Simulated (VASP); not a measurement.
# Ge8Rh7 (a cell with a defect) in VASP: notebook, part 2 of 2

VASP 6.6.1. The steps go on from the part before.

## 3. Single point, PBE

INCAR

```
PREC = Accurate
ENCUT = 520
EDIFF = 1E-6
ISMEAR = 0
SIGMA = 0.1
LREAL = Auto
LASPH = T
NELM = 100
ALGO = Fast
ISIF = 2
LWAVE = F
LCHARG = T
GGA = PE
LELF = T
LVHAR = T
NBANDS = 122
```

KPOINTS

```
Automatic mesh
0
Gamma
  2 3 2
```

POSCAR

```
Ge8Rh7
1.0
    6.4902524500      0.0000000000      0.0000000000
    0.0000000000      5.7090183600      0.0000000000
    0.0000000000      0.0000000000      6.5102841000
Rh Ge
7 8
Direct
    0.1992637436      0.0042413596      0.1281424877
    1.1992609009      1.0042339398      0.6226265917
    0.7020059751      0.4931322379      0.3753920662
    0.3018209253      0.5003072017      0.1311501905
    0.8020261215      0.9997986764      0.8753989707
    0.7040082085      0.4979556591      0.8754051148
    0.3018144541      0.5003292720      0.6196532959
    0.5715326220      0.1891670217      0.1334778923
    0.4378965259      0.8053237370      0.3753845397
    0.0475285056      0.2932737109      0.3753997464
    0.9305986241      0.7018346671      0.1348116283
    0.5715381688      0.1891945221      0.6173278982
    0.4334356825      0.8037059457      0.8753900617
    0.0668961652      0.3165374301      0.8753720901
    0.9305682709      0.7018705752      0.6159609839
```

Potentials or basis: VASP PAW PBE potentials, release 64 (Rh_pv, Ge_d).

Command:

```console
$ cat potpaw_PBE.64/Rh_pv/POTCAR potpaw_PBE.64/Ge_d/POTCAR > POTCAR
$ mpirun -np 1 vasp_std > vasp.out
```

OUTCAR:

```text
PREC = Accurate
   ENCUT = 520
   EDIFF = 1E-6
   ISMEAR = 0
   LREAL = Auto
   LASPH = T
   NELM = 100
   ISIF = 2
   GGA = PE

 ion  position               nearest neighbor table
   1  0.199  0.004  0.128-  11 2.45   9 2.51  10 2.51  13 2.52  14 2.57   8 2.64   4 2.91   4 2.95
                             5 3.06   2 3.22   2 3.29
   2  0.199  0.004  0.623-  15 2.45   9 2.51  10 2.51  13 2.52  14 2.57  12 2.64   7 2.91   7 2.95
                             5 3.06   1 3.22   1 3.29
   3  0.702  0.493  0.375-  15 2.46  11 2.46   9 2.47  12 2.49   8 2.49  10 2.52   4 3.05   7 3.05
                             6 3.26   6 3.26
   4  0.302  0.500  0.131-  14 2.49   8 2.49   9 2.52  13 2.55  10 2.58  11 2.67   1 2.91   1 2.95
                             3 3.05   6 3.10   7 3.18   7 3.33
   5  0.802  1.000  0.875-  14 2.50   8 2.50  12 2.50  15 2.54  11 2.54  13 2.64   6 2.91   6 2.93
                             1 3.06   2 3.06
   6  0.704  0.498  0.875-  13 2.48  11 2.52  15 2.52  14 2.57  12 2.58   8 2.58   5 2.91   5 2.93
                             4 3.10   7 3.10   3 3.26   3 3.26
   7  0.302  0.500  0.620-  14 2.49  12 2.49   9 2.52  13 2.55  10 2.58  15 2.67   2 2.91   2 2.95
                             3 3.05   6 3.10   4 3.18   4 3.33
   8  0.572  0.189  0.133-   3 2.49   4 2.49   5 2.50   6 2.58   1 2.64   9 2.83  13 2.91
   9  0.438  0.805  0.375-   3 2.47   2 2.51   1 2.51   4 2.52   7 2.52   8 2.83  12 2.83
  10  0.048  0.293  0.375-   2 2.51   1 2.51   3 2.52   4 2.58   7 2.58  11 2.91  15 2.91
[... 4 lines left out ...]
  14  0.067  0.317  0.875-   7 2.49   4 2.49   5 2.50   6 2.57   2 2.57   1 2.57  11 2.91  15 2.91

  15  0.931  0.702  0.616-   2 2.45   3 2.46   6 2.52   5 2.54   7 2.67  10 2.91  14 2.91

  LATTYP: Found a simple orthorhombic cell.
 ALAT       =     5.7090183600
 B/A-ratio  =     1.1368421050
 C/A-ratio  =     1.1403508781

  Lattice vectors:

 A1 = (   0.0000000000,  -5.7090183600,   0.0000000000)
 A2 = (   6.4902524500,   0.0000000000,   0.0000000000)
 A3 = (   0.0000000000,   0.0000000000,   6.5102841000)

Analysis of symmetry for initial positions (statically):
=====================================================================
 Subroutine PRICEL returns:
 Original cell was already a primitive cell.

 Routine SETGRP: Setting up the symmetry group for a
 simple orthorhombic supercell.

 Subroutine GETGRP returns: Found  1 space group operations
 (whereof  1 operations were pure point group operations)
 out of a pool of  8 trial point group operations.

The static configuration has the point symmetry C_1 .

Analysis of symmetry for dynamics (positions and initial velocities):
=====================================================================
 Subroutine PRICEL returns:
 Original cell was already a primitive cell.

 Routine SETGRP: Setting up the symmetry group for a
 simple orthorhombic supercell.

 Subroutine GETGRP returns: Found  1 space group operations
 (whereof  1 operations were pure point group operations)
 out of a pool of  8 trial point group operations.

The dynamic configuration has the point symmetry C_1 .

 Subroutine INISYM returns: Found  1 space group operations
 (whereof  1 operations are pure point group operations),
 and found     1 'primitive' translations

----------------------------------------------------------------------------------------
[... 94 lines left out ...]
   ISTART =      0    job   : 0-new  1-cont  2-samecut
   ICHARG =      2    charge: 1-file 2-atom 10-const
   ISPIN  =      1    spin polarized calculation?
   LNONCOLLINEAR =      F non collinear calculations
   LSORBIT =      F    spin-orbit coupling
   LASPH  =      T    aspherical Exc in radial PAW
   ENCUT  =  520.0 eV  38.22 Ry    6.18 a.u.  12.07 10.61 12.10*2*pi/ulx,y,z
   NELM   =    100;   NELMIN=  2; NELMDL= -5     # of ELM steps
   EDIFF  = 0.1E-05   stopping-criterion for ELM
   LREAL  =      T    real-space projection
   EDIFFG = 0.1E-04   stopping-criterion for IOM
   NSW    =      0    number of steps for IOM
   IBRION =     -1    ionic relax: 0-MD 1-quasi-New 2-CG
   NFREE  =      0    steps in history (QN), initial steepest desc. (CG)
   ISIF   =      2    stress and relaxation
   ISYM   =      2    0-nonsym 1-usesym 2-fastsym
   POTIM  = 0.5000    time-step for ionic-motion
   TEBEG  =    0.0;   TEEND  =   0.0 temperature during run
   PSTRESS=    0.0 pullay stress
   NELECT =     217.0000    total number of electrons
   NUPDOWN=      -1.0000    fix difference up-down
   EMIN   =  10.00;   EMAX   =-10.00  energy-range for DOS
   EFERMI =   0.00;   METHOD = LEGACY
   ISMEAR =     0;   SIGMA  =   0.10  broadening in eV -4-tet -1-fermi 0-gaus
   EFERMI_NEDOS =   21; number of points for ismear=-14 and -15
   IALGO  =     68    algorithm
   IMIX   =      4    mixing-type and parameters
     AMIX     =   0.40;   BMIX     =  1.00
     AMIX_MAG =   1.60;   BMIX_MAG =  1.00
  volume/ion in A,a.u.               =      16.08       108.52
  Fermi-wavevector in a.u.,A,eV,Ry     =   1.580352  2.986432 33.980707  2.497512
  Thomas-Fermi vector in A             =   2.680592
   LORBIT       =      0    0 simple, 1 ext, 2 COOP (PROOUT), +10 PAW based schemes
   GGA     = PE    functional components
   LHFCALC =     F    Hartree Fock is set to
   AEXX    =    0.0000 exact exchange contribution
   IVDW    =     0    specifies the selected vdW correction
   LEPSILON=     F    determine dielectric tensor
   LRPA    =     F    only Hartree local field effects (RPA)
 non-spin polarized calculation
 RMM-DIIS sequential band-by-band and
 Gauss-broadening in eV      SIGMA  =   0.10
  energy-cutoff  :      520.00
  volume of cell :      241.23
 maximum number of plane-waves:      6540
   NGX = 25   NGY = 21   NGZ = 25

 number of electron     217.0000003 magnetization

 Free energy of the ion-electron system (eV)
  ---------------------------------------------------
  ext. energy  EPLUGINS =         0.00000000
  ---------------------------------------------------
  free energy    TOTEN  =       -93.59013858 eV

  energy without entropy =      -93.54433337  energy(sigma->0) =      -93.56723597

 E-fermi :   8.5742     XC(G=0): -12.3876

 val. band max:        8.5209712345   @ k =   0.0000   0.3333   0.0000
 cond. band min:       8.5909156883   @ k =   0.0000   0.0000   0.5000
 fundamental gap:      0.0699444538
 Fermi energy:         8.5741645467

 k-point     1 :       0.0000    0.0000    0.0000
  band No.  band energies     occupation
      1     -37.7866      2.00000
      2     -37.7801      2.00000
      3     -37.7758      2.00000
      4     -37.7652      2.00000
      5     -37.7135      2.00000
      6     -37.6911      2.00000
[... 973 lines left out ...]
    119      11.5646      0.00000
    120      11.6620      0.00000
 [bands above 120 left out]

------------------------ aborting loop because EDIFF is reached ----------------------------------------

  FORCE on cell =-STRESS in cart. coord.  units (eV):
  Direction    XX          YY          ZZ          XY          YZ          ZX
  --------------------------------------------------------------------------------------
  -------------------------------------------------------------------------------------
  Total       -1.6625295      1.2227899      4.6609992      0.3735316      0.0004551     -0.0007436
  in kB      -11.0422345      8.1215599     30.9575542      2.4809324      0.0030229     -0.0049386
  external PRESSURE =       9.3456265 kB  Pullay stress =       0.0000000 kB

 VOLUME and BASIS-vectors are now :
 -----------------------------------------------------------------------------
  energy-cutoff  :      520.00
  volume of cell :      241.23
      direct lattice vectors                 reciprocal lattice vectors
     6.490252450  0.000000000  0.000000000     0.154077212  0.000000000  0.000000000
     0.000000000  5.709018360  0.000000000     0.000000000  0.175161462  0.000000000
     0.000000000  0.000000000  6.510284100     0.000000000  0.000000000  0.153603128

 POSITION                                       TOTAL-FORCE (eV/Angst)
 -----------------------------------------------------------------------------------
      1.29327      0.02421      0.83424        -0.006239      0.004828     -0.003017
      1.29325      0.02417      4.05348        -0.004956      0.005399      0.004642
      4.55620      2.81530      2.44391        -0.000851      0.000663      0.000388
      1.95889      2.85626      0.85382        -0.001395      0.002156      0.002294
      5.20535      5.70787      5.69910         0.005237     -0.004150      0.000354
      4.56919      2.84284      5.69914        -0.006811     -0.003719     -0.001267
      1.95885      2.85639      4.03412        -0.000557      0.001106     -0.003761
      3.70939      1.07996      0.86898         0.003057     -0.011138      0.003621
      2.84206      4.59761      2.44386         0.011509      0.009043      0.000271
      0.30847      1.67431      2.44396        -0.004649     -0.002974     -0.000513
      6.03982      4.00679      0.87766         0.002219      0.003448      0.002947
      3.70943      1.08012      4.01898         0.002615     -0.011612     -0.003995
      2.81311      4.58837      5.69904         0.000914      0.005606     -0.000100
      0.43417      1.80712      5.69892        -0.002311     -0.001479      0.000802
      6.03962      4.00699      4.01008         0.002219      0.002823     -0.002664
 -----------------------------------------------------------------------------------
    total drift:                               -0.003884     -0.001465      0.001420

  FREE ENERGIE OF THE ION-ELECTRON SYSTEM (eV)
  ---------------------------------------------------
  free  energy   TOTEN  =       -93.5901385761 eV

  energy  without entropy=      -93.5443333670  energy(sigma->0) =      -93.56723597
```

Wall time 5.9 min (1 thread of Intel Xeon Platinum 8488C (Sapphire Rapids), shared host); peak memory 0.39 GiB.

Results:

```
Free energy            : -93.5901 eV
Pressure               : 0.9 GPa
Largest force          : 0.015 eV/Å
Band gap on the k mesh : none (metal or under the smearing width)
```

Forces on the atoms (eV/Å):
```
Rh  -0.006  0.005 -0.003
Rh  -0.005  0.005  0.005
Rh  -0.001  0.001  0.000
Rh  -0.001  0.002  0.002
Rh   0.005 -0.004  0.000
Rh  -0.007 -0.004 -0.001
Rh  -0.001  0.001 -0.004
Ge   0.003 -0.011  0.004
Ge   0.012  0.009  0.000
Ge  -0.005 -0.003 -0.001
Ge   0.002  0.003  0.003
Ge   0.003 -0.012 -0.004
Ge   0.001  0.006  0.000
Ge  -0.002 -0.001  0.001
Ge   0.002  0.003 -0.003
```

Caveat: the k mesh is coarse (spacing up to 0.48 Å⁻¹), so the values aren't converged.
